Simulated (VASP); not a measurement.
# TaRu (Pm-3m) in VASP: single point with r2SCAN

Aim: the single point of TaRu with r2SCAN.

Everything below comes from runs of VASP 6.6.1. Logs are shortened: lines on timing, memory, paths and dates and some standing lists are left out, and cuts for length are marked.

## Step 1: The cell of the first run

Symmetry: Pm-3m, No. 221, cubic system. The conventional cell has a = 3.186 Å, b = 3.186 Å, c = 3.186 Å, α = 90.00°, β = 90.00°, γ = 90.00°. Ta (site symmetry m-3m) has 8 Ru at 2.76 Å and 6 Ta at 3.19 Å within 3.6 Å. Ru (site symmetry m-3m) has 8 Ta at 2.76 Å and 6 Ru at 3.19 Å within 3.6 Å.

## Step 2: Single point, r2SCAN (16.17 Å³/atom)

POSCAR reads:

```
TaRu
1.0
    3.1861013356      0.0000000000      0.0000000000
    0.0000000000      3.1861013356      0.0000000000
    0.0000000000      0.0000000000      3.1861013356
Ta Ru
1 1
Direct
    0.5000000000      0.5000000000      0.5000000000
    0.0000000000      0.0000000000      0.0000000000
```

INCAR.step1 reads:

```
ALGO = Normal ; EDIFF = 1E-5
ENCUT = 620 ; GGA = PE
GGA_COMPAT = False ; ISMEAR = 0
LASPH = True ; LCHARG = False
LREAL = False ; LWAVE = True
NBANDS = 22 ; NELM = 120
PREC = Accurate ; SIGMA = 0.1
```

INCAR.step2 reads:

```
ALGO = Normal ; EDIFF = 1E-6
ENCUT = 620 ; GGA_COMPAT = False
ISIF = 2 ; ISMEAR = 0
ISTART = 1 ; LASPH = True
LCHARG = False ; LMIXTAU = True
LREAL = False ; LWAVE = False
METAGGA = R2SCAN ; NBANDS = 22
NELM = 120 ; PREC = Accurate
SIGMA = 0.1
```

KPOINTS reads:

```
k-points
0
Gamma
  14 14 14
```

Potentials or basis: VASP PAW PBE potentials, release 64 (Ta_sv_GW, Ru_sv).

The run is started by

```bash
> cat potpaw_PBE.64/Ta_sv_GW/POTCAR potpaw_PBE.64/Ru_sv/POTCAR > POTCAR
> cp INCAR.step1 INCAR
> mpirun -np 1 vasp_std > vasp.out
> cp INCAR.step2 INCAR
> mpirun -np 1 vasp_std > vasp.out
```

OUTCAR:

```text
EDIFF = 1E-6
   ENCUT = 620
   ISIF = 2
   ISMEAR = 0
   ISTART = 1
   LASPH = True
   LREAL = False
   METAGGA = R2SCAN
   NELM = 120
   PREC = Accurate

 ion  position               nearest neighbor table
   1  0.500  0.500  0.500-   2 2.76   2 2.76   2 2.76   2 2.76   2 2.76   2 2.76   2 2.76   2 2.76

   2  0.000  0.000  0.000-   1 2.76   1 2.76   1 2.76   1 2.76   1 2.76   1 2.76   1 2.76   1 2.76

  LATTYP: Found a simple cubic cell.
 ALAT       =     3.1861013356

  Lattice vectors:

 A1 = (   3.1861013356,   0.0000000000,   0.0000000000)
 A2 = (   0.0000000000,   3.1861013356,   0.0000000000)
 A3 = (   0.0000000000,   0.0000000000,   3.1861013356)

Analysis of symmetry for initial positions (statically):
=====================================================================
 Subroutine PRICEL returns:
 Original cell was already a primitive cell.

 Routine SETGRP: Setting up the symmetry group for a
 simple cubic supercell.

 Subroutine GETGRP returns: Found 48 space group operations
 (whereof 48 operations were pure point group operations)
 out of a pool of 48 trial point group operations.

The static configuration has the point symmetry O_h .

Analysis of symmetry for dynamics (positions and initial velocities):
=====================================================================
 Subroutine PRICEL returns:
 Original cell was already a primitive cell.

 Routine SETGRP: Setting up the symmetry group for a
 simple cubic supercell.

 Subroutine GETGRP returns: Found 48 space group operations
 (whereof 48 operations were pure point group operations)
 out of a pool of 48 trial point group operations.

The dynamic configuration has the point symmetry O_h .

 Subroutine INISYM returns: Found 48 space group operations
 (whereof 48 operations are pure point group operations),
 and found     1 'primitive' translations

----------------------------------------------------------------------------------------

                                     Primitive cell

  volume of cell :      32.3429

  direct lattice vectors                    reciprocal lattice vectors
     3.186101336  0.000000000  0.000000000     0.313863212  0.000000000  0.000000000
     0.000000000  3.186101336  0.000000000     0.000000000  0.313863212  0.000000000
     0.000000000  0.000000000  3.186101336     0.000000000  0.000000000  0.313863212

  length of vectors
     3.186101336  3.186101336  3.186101336     0.313863212  0.313863212  0.313863212

  position of ions in fractional coordinates (direct lattice)
     0.500000000  0.500000000  0.500000000
     0.000000000  0.000000000  0.000000000

  ion indices of the primitive-cell ions
   primitive index   ion index
                 1           1
                 2           2

----------------------------------------------------------------------------------------

 KPOINTS: k-points

Automatic generation of k-mesh.
 Grid dimensions read from file:
 generate k-points for:   14   14   14

 Generating k-lattice:

  Cartesian coordinates                     Fractional coordinates (reciprocal lattice)
     0.022418801  0.000000000  0.000000000     0.071428571  0.000000000  0.000000000
     0.000000000  0.022418801  0.000000000     0.000000000  0.071428571  0.000000000
     0.000000000  0.000000000  0.022418801     0.000000000  0.000000000  0.071428571

  Length of vectors
     0.022418801  0.022418801  0.022418801

  Shift w.r.t. Gamma in fractional coordinates (k-lattice)
     0.000000000  0.000000000  0.000000000

 Subroutine IBZKPT returns following result:
 ===========================================

 Found    120 irreducible k-points:

 Following reciprocal coordinates:
            Coordinates               Weight
  0.000000  0.000000  0.000000      1.000000
  0.071429  0.000000  0.000000      6.000000
  0.142857  0.000000  0.000000      6.000000
  0.214286  0.000000  0.000000      6.000000
  0.285714  0.000000  0.000000      6.000000
  0.357143  0.000000  0.000000      6.000000
[... 16 lines left out ...]
  0.285714  0.214286  0.000000     24.000000
  0.357143  0.214286  0.000000     24.000000
 [... further k-points ...]
   k-points           NKPTS =    120   k-points in BZ     NKDIM =    120   number of bands    NBANDS=     22
   number of dos      NEDOS =    301   number of ions     NIONS =      2
   total plane-waves  NPLWV =  21952
   dimension x,y,z NGX =    28 NGY =   28 NGZ =   28
   dimension x,y,z NGXF=    56 NGYF=   56 NGZF=   56
   ions per type =               1   1
   NGX,Y,Z   is equivalent  to a cutoff of  14.61, 14.61, 14.61 a.u.
   NGXF,Y,Z  is equivalent  to a cutoff of  29.22, 29.22, 29.22 a.u.
 SYSTEM =  unknown system
   PREC   = accura    normal or accurate (medium, high low for compatibility)
   ISTART =      1    job   : 0-new  1-cont  2-samecut
   ICHARG =      0    charge: 1-file 2-atom 10-const
   ISPIN  =      1    spin polarized calculation?
   LNONCOLLINEAR =      F non collinear calculations
   LSORBIT =      F    spin-orbit coupling
   LASPH  =      T    aspherical Exc in radial PAW
   ENCUT  =  620.0 eV  45.57 Ry    6.75 a.u.   6.47  6.47  6.47*2*pi/ulx,y,z
   NELM   =    120;   NELMIN=  2; NELMDL=  0     # of ELM steps
   EDIFF  = 0.1E-05   stopping-criterion for ELM
   LREAL  =      F    real-space projection
   EDIFFG = 0.1E-04   stopping-criterion for IOM
   NSW    =      0    number of steps for IOM
   IBRION =     -1    ionic relax: 0-MD 1-quasi-New 2-CG
   NFREE  =      0    steps in history (QN), initial steepest desc. (CG)
   ISIF   =      2    stress and relaxation
   ISYM   =      2    0-nonsym 1-usesym 2-fastsym
   POTIM  = 0.5000    time-step for ionic-motion
   TEBEG  =    0.0;   TEEND  =   0.0 temperature during run
   PSTRESS=    0.0 pullay stress
   NELECT =      29.0000    total number of electrons
   NUPDOWN=      -1.0000    fix difference up-down
   EMIN   =  10.00;   EMAX   =-10.00  energy-range for DOS
   EFERMI =   0.00;   METHOD = LEGACY
   ISMEAR =     0;   SIGMA  =   0.10  broadening in eV -4-tet -1-fermi 0-gaus
   EFERMI_NEDOS =   21; number of points for ismear=-14 and -15
   IALGO  =     38    algorithm
   IMIX   =      4    mixing-type and parameters
     AMIX     =   0.40;   BMIX     =  1.00
     AMIX_MAG =   1.60;   BMIX_MAG =  1.00
  volume/ion in A,a.u.               =      16.17       109.13
  Fermi-wavevector in a.u.,A,eV,Ry     =   1.578633  2.983184 33.906847  2.492083
  Thomas-Fermi vector in A             =   2.679135
   LORBIT       =      0    0 simple, 1 ext, 2 COOP (PROOUT), +10 PAW based schemes
   METAGGA = R2SCAN    functional components
   LHFCALC =     F    Hartree Fock is set to
   AEXX    =    0.0000 exact exchange contribution
   IVDW    =     0    specifies the selected vdW correction
   LEPSILON=     F    determine dielectric tensor
   LRPA    =     F    only Hartree local field effects (RPA)
 non-spin polarized calculation
 Gauss-broadening in eV      SIGMA  =   0.10
  energy-cutoff  :      620.00
  volume of cell :       32.34
 maximum number of plane-waves:      1157
 NGX is ok and might be reduce to    28
   NGX = 13   NGY = 13   NGZ = 13

 number of electron      29.0000001 magnetization

 Free energy of the ion-electron system (eV)
  ---------------------------------------------------
  ext. energy  EPLUGINS =         0.00000000
  ---------------------------------------------------
  free energy    TOTEN  =       -77.17396275 eV

  energy without entropy =      -77.15669153  energy(sigma->0) =      -77.16532714

 E-fermi :  13.0702     XC(G=0): -14.5982

 val. band max:       13.0676625077   @ k =   0.4286   0.2143   0.0000
 cond. band min:      13.0745140220   @ k =   0.5000   0.5000   0.0714
 fundamental gap:      0.0068515144
 Fermi energy:        13.0701565161

 k-point     1 :       0.0000    0.0000    0.0000
  band No.  band energies     occupation
      1     -62.3932      2.00000
      2     -57.8197      2.00000
      3     -31.5909      2.00000
      4     -31.5909      2.00000
      5     -31.5909      2.00000
      6     -23.3592      2.00000
[... 14 lines left out ...]
     21      21.2309      0.00000
     22      21.2309      0.00000

 k-point     2 :       0.0714    0.0000    0.0000
  band No.  band energies     occupation
      1     -62.3928      2.00000
      2     -57.8193      2.00000
      3     -31.5959      2.00000
      4     -31.5900      2.00000
      5     -31.5900      2.00000
      6     -23.3762      2.00000
[... 14 lines left out ...]
     21      21.7557      0.00000
     22      21.7557      0.00000

 k-point     3 :       0.1429    0.0000    0.0000
  band No.  band energies     occupation
      1     -62.3914      2.00000
      2     -57.8180      2.00000
      3     -31.6099      2.00000
      4     -31.5873      2.00000
      5     -31.5873      2.00000
      6     -23.4236      2.00000
[... 14 lines left out ...]
     21      22.9677      0.00000
     22      22.9677      0.00000

 k-point     4 :       0.2143    0.0000    0.0000
  band No.  band energies     occupation
      1     -62.3894      2.00000
      2     -57.8162      2.00000
      3     -31.6299      2.00000
      4     -31.5834      2.00000
      5     -31.5834      2.00000
      6     -23.4916      2.00000
[... 14 lines left out ...]
     21      24.4753      0.00000
     22      24.4753      0.00000

 k-point     5 :       0.2857    0.0000    0.0000
  band No.  band energies     occupation
      1     -62.3872      2.00000
      2     -57.8141      2.00000
      3     -31.6522      2.00000
      4     -31.5791      2.00000
      5     -31.5791      2.00000
      6     -23.5661      2.00000
[... 417 lines left out ...]
 k-point    22 :       0.2143    0.2143    0.0000
  band No.  band energies     occupation
      1     -62.3859      2.00000
      2     -57.8119      2.00000
      3     -31.6349      2.00000
      4     -31.6200      2.00000
      5     -31.5770      2.00000
      6     -23.4980      2.00000
[... 14 lines left out ...]
     21      22.5515      0.00000
     22      25.7593      0.00000

 k-point    23 :       0.2857    0.2143    0.0000
  band No.  band energies     occupation
      1     -62.3839      2.00000
      2     -57.8095      2.00000
      3     -31.6544      2.00000
      4     -31.6241      2.00000
      5     -31.5733      2.00000
      6     -23.5503      2.00000
[... 14 lines left out ...]
     21      23.2040      0.00000
     22      26.7785      0.00000

 k-point    24 :       0.3571    0.2143    0.0000
  band No.  band energies     occupation
      1     -62.3821      2.00000
      2     -57.8073      2.00000
      3     -31.6756      2.00000
      4     -31.6240      2.00000
      5     -31.5700      2.00000
      6     -23.6070      2.00000
[... 14 lines left out ...]
     21      24.0770      0.00000
     22      27.5598      0.00000

 [... further k-points ...]

------------------------ aborting loop because EDIFF is reached ----------------------------------------

  FORCE on cell =-STRESS in cart. coord.  units (eV):
  Direction    XX          YY          ZZ          XY          YZ          ZX
  --------------------------------------------------------------------------------------
  -------------------------------------------------------------------------------------
  Total       -1.5683447     -1.5683447     -1.5683447      0.0000000      0.0000000     -0.0000000
  in kB      -77.6914722    -77.6914722    -77.6914722      0.0000000      0.0000000     -0.0000000
  external PRESSURE =     -77.6914722 kB  Pullay stress =       0.0000000 kB

 VOLUME and BASIS-vectors are now :
 -----------------------------------------------------------------------------
  energy-cutoff  :      620.00
  volume of cell :       32.34
      direct lattice vectors                 reciprocal lattice vectors
     3.186101336  0.000000000  0.000000000     0.313863212  0.000000000  0.000000000
     0.000000000  3.186101336  0.000000000     0.000000000  0.313863212  0.000000000
     0.000000000  0.000000000  3.186101336     0.000000000  0.000000000  0.313863212

 POSITION                                       TOTAL-FORCE (eV/Angst)
 -----------------------------------------------------------------------------------
      1.59305      1.59305      1.59305         0.000000      0.000000      0.000000
      0.00000      0.00000      0.00000         0.000000      0.000000      0.000000
 -----------------------------------------------------------------------------------
    total drift:                               -0.000000      0.000000      0.000000

  FREE ENERGIE OF THE ION-ELECTRON SYSTEM (eV)
  ---------------------------------------------------
  free  energy   TOTEN  =       -77.1739627499 eV

  energy  without entropy=      -77.1566915323  energy(sigma->0) =      -77.16532714
```

Wall time 4.9 min (1 thread of Intel Xeon Platinum 8375C at 2.90GHz (Ice Lake), shared host); peak memory 0.26 GiB.

What came out:

```yaml
Free_energy: -77.1740 eV
Pressure: -7.8 GPa
Band_gap_on_the_k_mesh: zero (an odd number of electrons rules out a gap without spin polarisation)
```

Levels at points of the mesh, in eV from the Fermi level:
```
           k point  band 11  band 12  band 13  band 14  band 15  band 16  band 17  band 18
(0.00, 0.00, 0.00)    -6.14    -2.56    -2.56    -2.56     1.04     1.04     4.07     4.07
(0.50, 0.00, 0.00)    -4.02    -2.62    -2.62    -2.45    -1.60    -0.05    -0.05     0.79
(0.50, 0.50, 0.00)    -4.30    -4.30    -0.37     0.10     0.26     0.26     1.61     4.18
(0.50, 0.50, 0.50)    -4.10    -3.14    -3.14    -3.14    -0.28    -0.28     4.36     4.36
```

Caveat: the cell stands under tension; the PAW data sets were made with another functional, which shifts forces and pressure a little; spin-orbit coupling is left out, which moves the levels of the heavy elements.
